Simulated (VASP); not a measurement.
# Rb3Na (Fm-3m) in VASP: further runs

Runs on Rb3Na. Level: PBEsol. Tasks: single point.

All numbers are computed with VASP 6.6.1; they aren't measurements. Logs are shortened: lines on timing, memory, paths and dates and some standing lists are left out, and cuts for length are marked.

### 1 The structure

The structure is cubic, space group Fm-3m (No. 225). The conventional cell has a = 10.672 Å, b = 10.672 Å, c = 10.672 Å, α = 90.00°, β = 90.00°, γ = 90.00°.

The cell comes from a database or a generator and needn't be the stable form of this composition.

### 2 Single point, PBEsol

File INCAR:

```
ALGO = Normal
EDIFF = 1E-6
ENCUT = 520
GGA = PS
ISIF = 2
ISMEAR = 1
LASPH = T
LCHARG = F
LREAL = F
LWAVE = F
NBANDS = 25
NELM = 60
PREC = Accurate
SIGMA = 0.1
```

File KPOINTS:

```
k-points
0
Gamma
  2 2 2
```

File POSCAR:

```
Rb3Na
1.0
    0.0000000000      5.3358200000      5.3358200000
    5.3358200000      0.0000000000      5.3358200000
    5.3358200000      5.3358200000      0.0000000000
Rb Na
3 1
Direct
    0.2500000000      0.2500000000      0.2500000000
    0.7500000000      0.7500000000      0.7500000000
    0.5000000000      0.5000000000      0.5000000000
    0.0000000000      0.0000000000      0.0000000000
```

Potentials or basis: VASP PAW PBE potentials, release 64 (Rb_sv, Na_pv).

The run is started by

```sh
> cat potpaw_PBE.64/Rb_sv/POTCAR potpaw_PBE.64/Na_pv/POTCAR > POTCAR
> mpirun -np 1 vasp_std > vasp.out
```

OUTCAR:

```text
EDIFF = 1E-6
   ENCUT = 520
   GGA = PS
   ISIF = 2
   ISMEAR = 1
   LASPH = T
   LREAL = F
   NELM = 60
   PREC = Accurate

 ion  position               nearest neighbor table
   1  0.250  0.250  0.250-   3 4.62   3 4.62   3 4.62   3 4.62   2 5.34   2 5.34   2 5.34   2 5.34
                             2 5.34   2 5.34
   2  0.750  0.750  0.750-   3 4.62   3 4.62   3 4.62   3 4.62   1 5.34   1 5.34   1 5.34   1 5.34
                             1 5.34   1 5.34
   3  0.500  0.500  0.500-   1 4.62   1 4.62   1 4.62   1 4.62   2 4.62   2 4.62   2 4.62   2 4.62

   4  0.000  0.000  0.000-

  LATTYP: Found a face centered cubic cell.
 ALAT       =    10.6716400000

  Lattice vectors:

 A1 = (   0.0000000000,   5.3358200000,   5.3358200000)
 A2 = (   5.3358200000,   0.0000000000,   5.3358200000)
 A3 = (   5.3358200000,   5.3358200000,   0.0000000000)

Analysis of symmetry for initial positions (statically):
=====================================================================
 Subroutine PRICEL returns:
 Original cell was already a primitive cell.

 Routine SETGRP: Setting up the symmetry group for a
 face centered cubic supercell.

 Subroutine GETGRP returns: Found 48 space group operations
 (whereof 48 operations were pure point group operations)
 out of a pool of 48 trial point group operations.

The static configuration has the point symmetry O_h .

Analysis of symmetry for dynamics (positions and initial velocities):
=====================================================================
 Subroutine PRICEL returns:
 Original cell was already a primitive cell.

 Routine SETGRP: Setting up the symmetry group for a
 face centered cubic supercell.

 Subroutine GETGRP returns: Found 48 space group operations
 (whereof 48 operations were pure point group operations)
 out of a pool of 48 trial point group operations.

The dynamic configuration has the point symmetry O_h .

 Subroutine INISYM returns: Found 48 space group operations
 (whereof 48 operations are pure point group operations),
 and found     1 'primitive' translations

----------------------------------------------------------------------------------------

                                     Primitive cell

  volume of cell :     303.8320

  direct lattice vectors                    reciprocal lattice vectors
     0.000000000  5.335820000  5.335820000    -0.093706309  0.093706309  0.093706309
     5.335820000  0.000000000  5.335820000     0.093706309 -0.093706309  0.093706309
     5.335820000  5.335820000  0.000000000     0.093706309  0.093706309 -0.093706309

  length of vectors
     7.545989010  7.545989010  7.545989010     0.162304089  0.162304089  0.162304089

  position of ions in fractional coordinates (direct lattice)
     0.250000000  0.250000000  0.250000000
     0.750000000  0.750000000  0.750000000
     0.500000000  0.500000000  0.500000000
     0.000000000  0.000000000  0.000000000

  ion indices of the primitive-cell ions
   primitive index   ion index
                 1           1
                 2           2
                 3           3
                 4           4

----------------------------------------------------------------------------------------

 KPOINTS: k-points

Automatic generation of k-mesh.
 Grid dimensions read from file:
 generate k-points for:    2    2    2

 Generating k-lattice:

  Cartesian coordinates                     Fractional coordinates (reciprocal lattice)
    -0.046853155  0.046853155  0.046853155     0.500000000  0.000000000  0.000000000
     0.046853155 -0.046853155  0.046853155     0.000000000  0.500000000  0.000000000
     0.046853155  0.046853155 -0.046853155     0.000000000  0.000000000  0.500000000

  Length of vectors
     0.081152044  0.081152044  0.081152044

  Shift w.r.t. Gamma in fractional coordinates (k-lattice)
     0.000000000  0.000000000  0.000000000

 Subroutine IBZKPT returns following result:
 ===========================================

 Found      3 irreducible k-points:

 Following reciprocal coordinates:
            Coordinates               Weight
  0.000000  0.000000  0.000000      1.000000
  0.500000  0.000000  0.000000      4.000000
  0.500000  0.500000  0.000000      3.000000
   k-points           NKPTS =      3   k-points in BZ     NKDIM =      3   number of bands    NBANDS=     25
   number of dos      NEDOS =    301   number of ions     NIONS =      4
   total plane-waves  NPLWV = 175616
   dimension x,y,z NGX =    56 NGY =   56 NGZ =   56
   dimension x,y,z NGXF=   112 NGYF=  112 NGZF=  112
   ions per type =               3   1
   NGX,Y,Z   is equivalent  to a cutoff of  12.34, 12.34, 12.34 a.u.
   NGXF,Y,Z  is equivalent  to a cutoff of  24.67, 24.67, 24.67 a.u.
 SYSTEM =  unknown system
   PREC   = accura    normal or accurate (medium, high low for compatibility)
   ISTART =      0    job   : 0-new  1-cont  2-samecut
   ICHARG =      2    charge: 1-file 2-atom 10-const
   ISPIN  =      1    spin polarized calculation?
   LNONCOLLINEAR =      F non collinear calculations
   LSORBIT =      F    spin-orbit coupling
   LASPH  =      T    aspherical Exc in radial PAW
   ENCUT  =  520.0 eV  38.22 Ry    6.18 a.u.  14.03 14.03 14.03*2*pi/ulx,y,z
   NELM   =     60;   NELMIN=  2; NELMDL= -5     # of ELM steps
   EDIFF  = 0.1E-05   stopping-criterion for ELM
   LREAL  =      F    real-space projection
   EDIFFG = 0.1E-04   stopping-criterion for IOM
   NSW    =      0    number of steps for IOM
   IBRION =     -1    ionic relax: 0-MD 1-quasi-New 2-CG
   NFREE  =      0    steps in history (QN), initial steepest desc. (CG)
   ISIF   =      2    stress and relaxation
   ISYM   =      2    0-nonsym 1-usesym 2-fastsym
   POTIM  = 0.5000    time-step for ionic-motion
   TEBEG  =    0.0;   TEEND  =   0.0 temperature during run
   PSTRESS=    0.0 pullay stress
   NELECT =      34.0000    total number of electrons
   NUPDOWN=      -1.0000    fix difference up-down
   EMIN   =  10.00;   EMAX   =-10.00  energy-range for DOS
   EFERMI =   0.00;   METHOD = LEGACY
   ISMEAR =     1;   SIGMA  =   0.10  broadening in eV -4-tet -1-fermi 0-gaus
   EFERMI_NEDOS =   21; number of points for ismear=-14 and -15
   IALGO  =     38    algorithm
   IMIX   =      4    mixing-type and parameters
     AMIX     =   0.40;   BMIX     =  1.00
     AMIX_MAG =   1.60;   BMIX_MAG =  1.00
  volume/ion in A,a.u.               =      75.96       512.59
  Fermi-wavevector in a.u.,A,eV,Ry     =   0.788902  1.490809  8.467818  0.622367
  Thomas-Fermi vector in A             =   1.893937
   LORBIT       =      0    0 simple, 1 ext, 2 COOP (PROOUT), +10 PAW based schemes
   GGA     = PS    functional components
   LHFCALC =     F    Hartree Fock is set to
   AEXX    =    0.0000 exact exchange contribution
   IVDW    =     0    specifies the selected vdW correction
   LEPSILON=     F    determine dielectric tensor
   LRPA    =     F    only Hartree local field effects (RPA)
 non-spin polarized calculation
 Methfessel and Paxton  Order N= 1 SIGMA  =   0.10
  energy-cutoff  :      520.00
  volume of cell :      303.83
 maximum number of plane-waves:      8192
   NGX = 29   NGY = 29   NGZ = 29

 number of electron      33.9999993 magnetization

 Free energy of the ion-electron system (eV)
  ---------------------------------------------------
  ext. energy  EPLUGINS =         0.00000000
  ---------------------------------------------------
  free energy    TOTEN  =        -4.68300059 eV

  energy without entropy =       -4.67366730  energy(sigma->0) =       -4.67988949

 E-fermi :   0.1928     XC(G=0):  -5.7171

 val. band max:       -0.6366278484   @ k =   0.5000   0.5000   0.0000
 cond. band min:       0.2129300816   @ k =   0.5000   0.5000   0.0000
 fundamental gap:      0.8495579300
 Fermi energy:         0.1927902641

 k-point     1 :       0.0000    0.0000    0.0000
  band No.  band energies     occupation
      1     -28.8866      2.00000
      2     -28.7625      2.00000
      3     -28.7611      2.00000
      4     -25.1250      2.00000
      5     -25.1249      2.00000
      6     -25.1249      2.00000
[... 17 lines left out ...]
     24       1.8012     -0.00000
     25       2.1591     -0.00000

 k-point     2 :       0.5000    0.0000    0.0000
  band No.  band energies     occupation
      1     -28.8864      2.00000
      2     -28.7620      2.00000
      3     -28.7619      2.00000
      4     -25.1250      2.00000
      5     -25.1250      2.00000
      6     -25.1250      2.00000
[... 17 lines left out ...]
     24       2.4735      0.00000
     25       2.4735      0.00000

 k-point     3 :       0.5000    0.5000    0.0000
  band No.  band energies     occupation
      1     -28.8863      2.00000
      2     -28.7622      2.00000
      3     -28.7617      2.00000
      4     -25.1250      2.00000
      5     -25.1250      2.00000
      6     -25.1249      2.00000
[... 17 lines left out ...]
     24       2.8747      0.00000
     25       2.9923      0.00000

------------------------ aborting loop because EDIFF is reached ----------------------------------------

  FORCE on cell =-STRESS in cart. coord.  units (eV):
  Direction    XX          YY          ZZ          XY          YZ          ZX
  --------------------------------------------------------------------------------------
  -------------------------------------------------------------------------------------
  Total       -0.5654035     -0.5654035     -0.5654035      0.0000000     -0.0000000      0.0000000
  in kB       -2.9815050     -2.9815050     -2.9815050      0.0000000     -0.0000000      0.0000000
  external PRESSURE =      -2.9815050 kB  Pullay stress =       0.0000000 kB

 VOLUME and BASIS-vectors are now :
 -----------------------------------------------------------------------------
  energy-cutoff  :      520.00
  volume of cell :      303.83
      direct lattice vectors                 reciprocal lattice vectors
     0.000000000  5.335820000  5.335820000    -0.093706309  0.093706309  0.093706309
     5.335820000  0.000000000  5.335820000     0.093706309 -0.093706309  0.093706309
     5.335820000  5.335820000  0.000000000     0.093706309  0.093706309 -0.093706309

 POSITION                                       TOTAL-FORCE (eV/Angst)
 -----------------------------------------------------------------------------------
      2.66791      2.66791      2.66791         0.000000      0.000000      0.000000
      8.00373      8.00373      8.00373        -0.000000     -0.000000     -0.000000
      5.33582      5.33582      5.33582         0.000000     -0.000000     -0.000000
      0.00000      0.00000      0.00000         0.000000     -0.000000     -0.000000
 -----------------------------------------------------------------------------------
    total drift:                                0.000000      0.000000      0.000000

  FREE ENERGIE OF THE ION-ELECTRON SYSTEM (eV)
  ---------------------------------------------------
  free  energy   TOTEN  =        -4.6830005851 eV

  energy  without entropy=       -4.6736672994  energy(sigma->0) =       -4.67988949
```

Run time: 55 s. Hardware: 1 thread of AMD EPYC 7R13 (Zen 3), shared host; peak memory 0.36 GiB.

Results:

```
Free energy            : -4.6830 eV
Pressure               : -0.3 GPa
Band gap on the k mesh : none (metal or under the smearing width)
```

Caveat: the k mesh is coarse (spacing up to 0.51 Å⁻¹), so the values aren't converged; the PAW data sets were made with another functional, which shifts forces and pressure a little.

### 3 Single point, PBEsol

File INCAR:

```
PREC = Accurate
ENCUT = 520
EDIFF = 1E-6
ISMEAR = 1
SIGMA = 0.1
LREAL = F
LASPH = T
NELM = 60
ALGO = Normal
ISIF = 2
LWAVE = F
LCHARG = F
GGA = PS
NBANDS = 25
```

File KPOINTS:

```
Automatic mesh
0
Gamma
  3 3 3
```

POSCAR is that of step 2.

Potentials or basis: VASP PAW PBE potentials, release 64 (Rb_sv, Na_pv).

The run is started by

```sh
> cat potpaw_PBE.64/Rb_sv/POTCAR potpaw_PBE.64/Na_pv/POTCAR > POTCAR
> mpirun -np 1 vasp_std > vasp.out
```

It took 69 s on 1 thread of AMD EPYC 7R13 (Zen 3), shared host; peak memory 0.37 GiB.

Results (log left out):

| Quantity | Value |
| --- | --- |
| Free energy | -4.3626 eV |
| Pressure | -0.2 GPa |
| Band gap on the k mesh | none (metal or under the smearing width) |

Levels at points of the mesh, in eV from the Fermi level:
```csv
k point,band 13,band 14,band 15,band 16,band 17,band 18,band 19,band 20
"(0.00, 0.00, 0.00)",-12.55,-12.55,-12.55,-1.92,1.44,1.44,1.44,1.82
```

Caveat: the PAW data sets were made with another functional, which shifts forces and pressure a little.

### 4 Single point, PBEsol

File INCAR:

```
SYSTEM = Rb3Na
ALGO = Normal ; EDIFF = 1E-6
ENCUT = 520 ; GGA = PS
ISIF = 2 ; ISMEAR = 1
LASPH = .True. ; LCHARG = .True.
LELF = .True. ; LREAL = .False.
LVHAR = .True. ; LWAVE = .False.
NBANDS = 25 ; NELM = 80
PREC = Accurate ; SIGMA = 0.1
```

File KPOINTS:

```
k-points
0
Gamma
  4 4 4
  0 0 0
```

POSCAR is that of step 3.

The run is started by

```sh
> cat potpaw_PBE.64/Rb_sv/POTCAR potpaw_PBE.64/Na_pv/POTCAR > POTCAR
> mpirun -np 1 vasp_std > vasp.out
```

It took 1.8 min on 1 thread of AMD EPYC 7R13 (Zen 3), shared host; peak memory 0.39 GiB.

Results (log left out):

| Quantity | Value |
| --- | --- |
| Free energy | -4.3517 eV |
| Pressure | -0.2 GPa |
| Band gap on the k mesh | none (metal or under the smearing width) |

Levels at points of the mesh, in eV from the Fermi level:
| k point | band 15 | band 16 | band 17 | band 18 | band 19 | band 20 |
| --- | --- | --- | --- | --- | --- | --- |
| (0.00, 0.00, 0.00) | -12.90 | -2.23 | 1.12 | 1.12 | 1.12 | 1.50 |
| (0.50, 0.00, 0.00) | -12.90 | -1.15 | -1.04 | 0.95 | 0.95 | 1.53 |
| (0.50, 0.50, 0.00) | -12.90 | -0.83 | -0.70 | 0.15 | 0.49 | 0.77 |

Caveat: the PAW data sets were made with another functional, which shifts forces and pressure a little.

### 5 Single point, PBEsol

File INCAR:

```
ALGO     = Normal         # electronic algorithm
EDIFF    = 1E-6           # SCF threshold, eV
ENCUT    = 520            # plane-wave cutoff, eV
GGA      = PS             # functional
ISIF     = 2              # what is computed and relaxed
ISMEAR   = 1              # smearing method
LASPH    = T              # aspherical terms in the spheres
LCHARG   = T              # write CHGCAR
LELF     = T              # ELF
LREAL    = F              # projectors in reciprocal space
LVHAR    = T            
LWAVE    = F              # write WAVECAR
NBANDS   = 25             # bands
NELM     = 60             # most SCF steps
PREC     = Accurate       # precision mode
SIGMA    = 0.1            # smearing width, eV
```

File KPOINTS:

```
k-points
0
Gamma
  5 5 5
```

POSCAR is that of step 4.

The run is started by

```sh
> cat potpaw_PBE.64/Rb_sv/POTCAR potpaw_PBE.64/Na_pv/POTCAR > POTCAR
> mpirun -np 1 vasp_std > vasp.out
```

Run time: 3.2 min. Hardware: 1 thread of AMD EPYC 7R13 (Zen 3), shared host; peak memory 0.38 GiB.

Results (log left out):

```yaml
Free_energy: -4.3549 eV
Pressure: -0.2 GPa
Band_gap_on_the_k_mesh: none (metal or under the smearing width)
```

Levels at points of the mesh, in eV from the Fermi level:
| k point | band 13 | band 14 | band 15 | band 16 | band 17 | band 18 | band 19 | band 20 | band 21 | band 22 |
| --- | --- | --- | --- | --- | --- | --- | --- | --- | --- | --- |
| (0.00, 0.00, 0.00) | -12.78 | -12.78 | -12.78 | -2.12 | 1.24 | 1.24 | 1.24 | 1.61 | 1.61 | 1.85 |

Caveat: the PAW data sets were made with another functional, which shifts forces and pressure a little.

### 6 Summary

```csv
k mesh,mesh quality,gap on the mesh (eV),pressure (GPa)
2 × 2 × 2,coarse,none,-0.3
3 × 3 × 3,not flagged,none,-0.2
4 × 4 × 4,not flagged,none,-0.2
5 × 5 × 5,not flagged,none,-0.2
```

Alike in all rows: task single point; level PBEsol; potentials or basis VASP PAW PBE potentials, release 64 (Rb_sv, Na_pv); no spin polarisation; cell as given; cutoff (eV) 520; smearing methfessel-paxton 0.1 eV.

Caveats: some runs use coarse meshes; the PAW data sets were made with another functional, which shifts forces and pressure a little.

Total energies depend on the potentials used, so only differences within one code and one set of settings carry meaning.
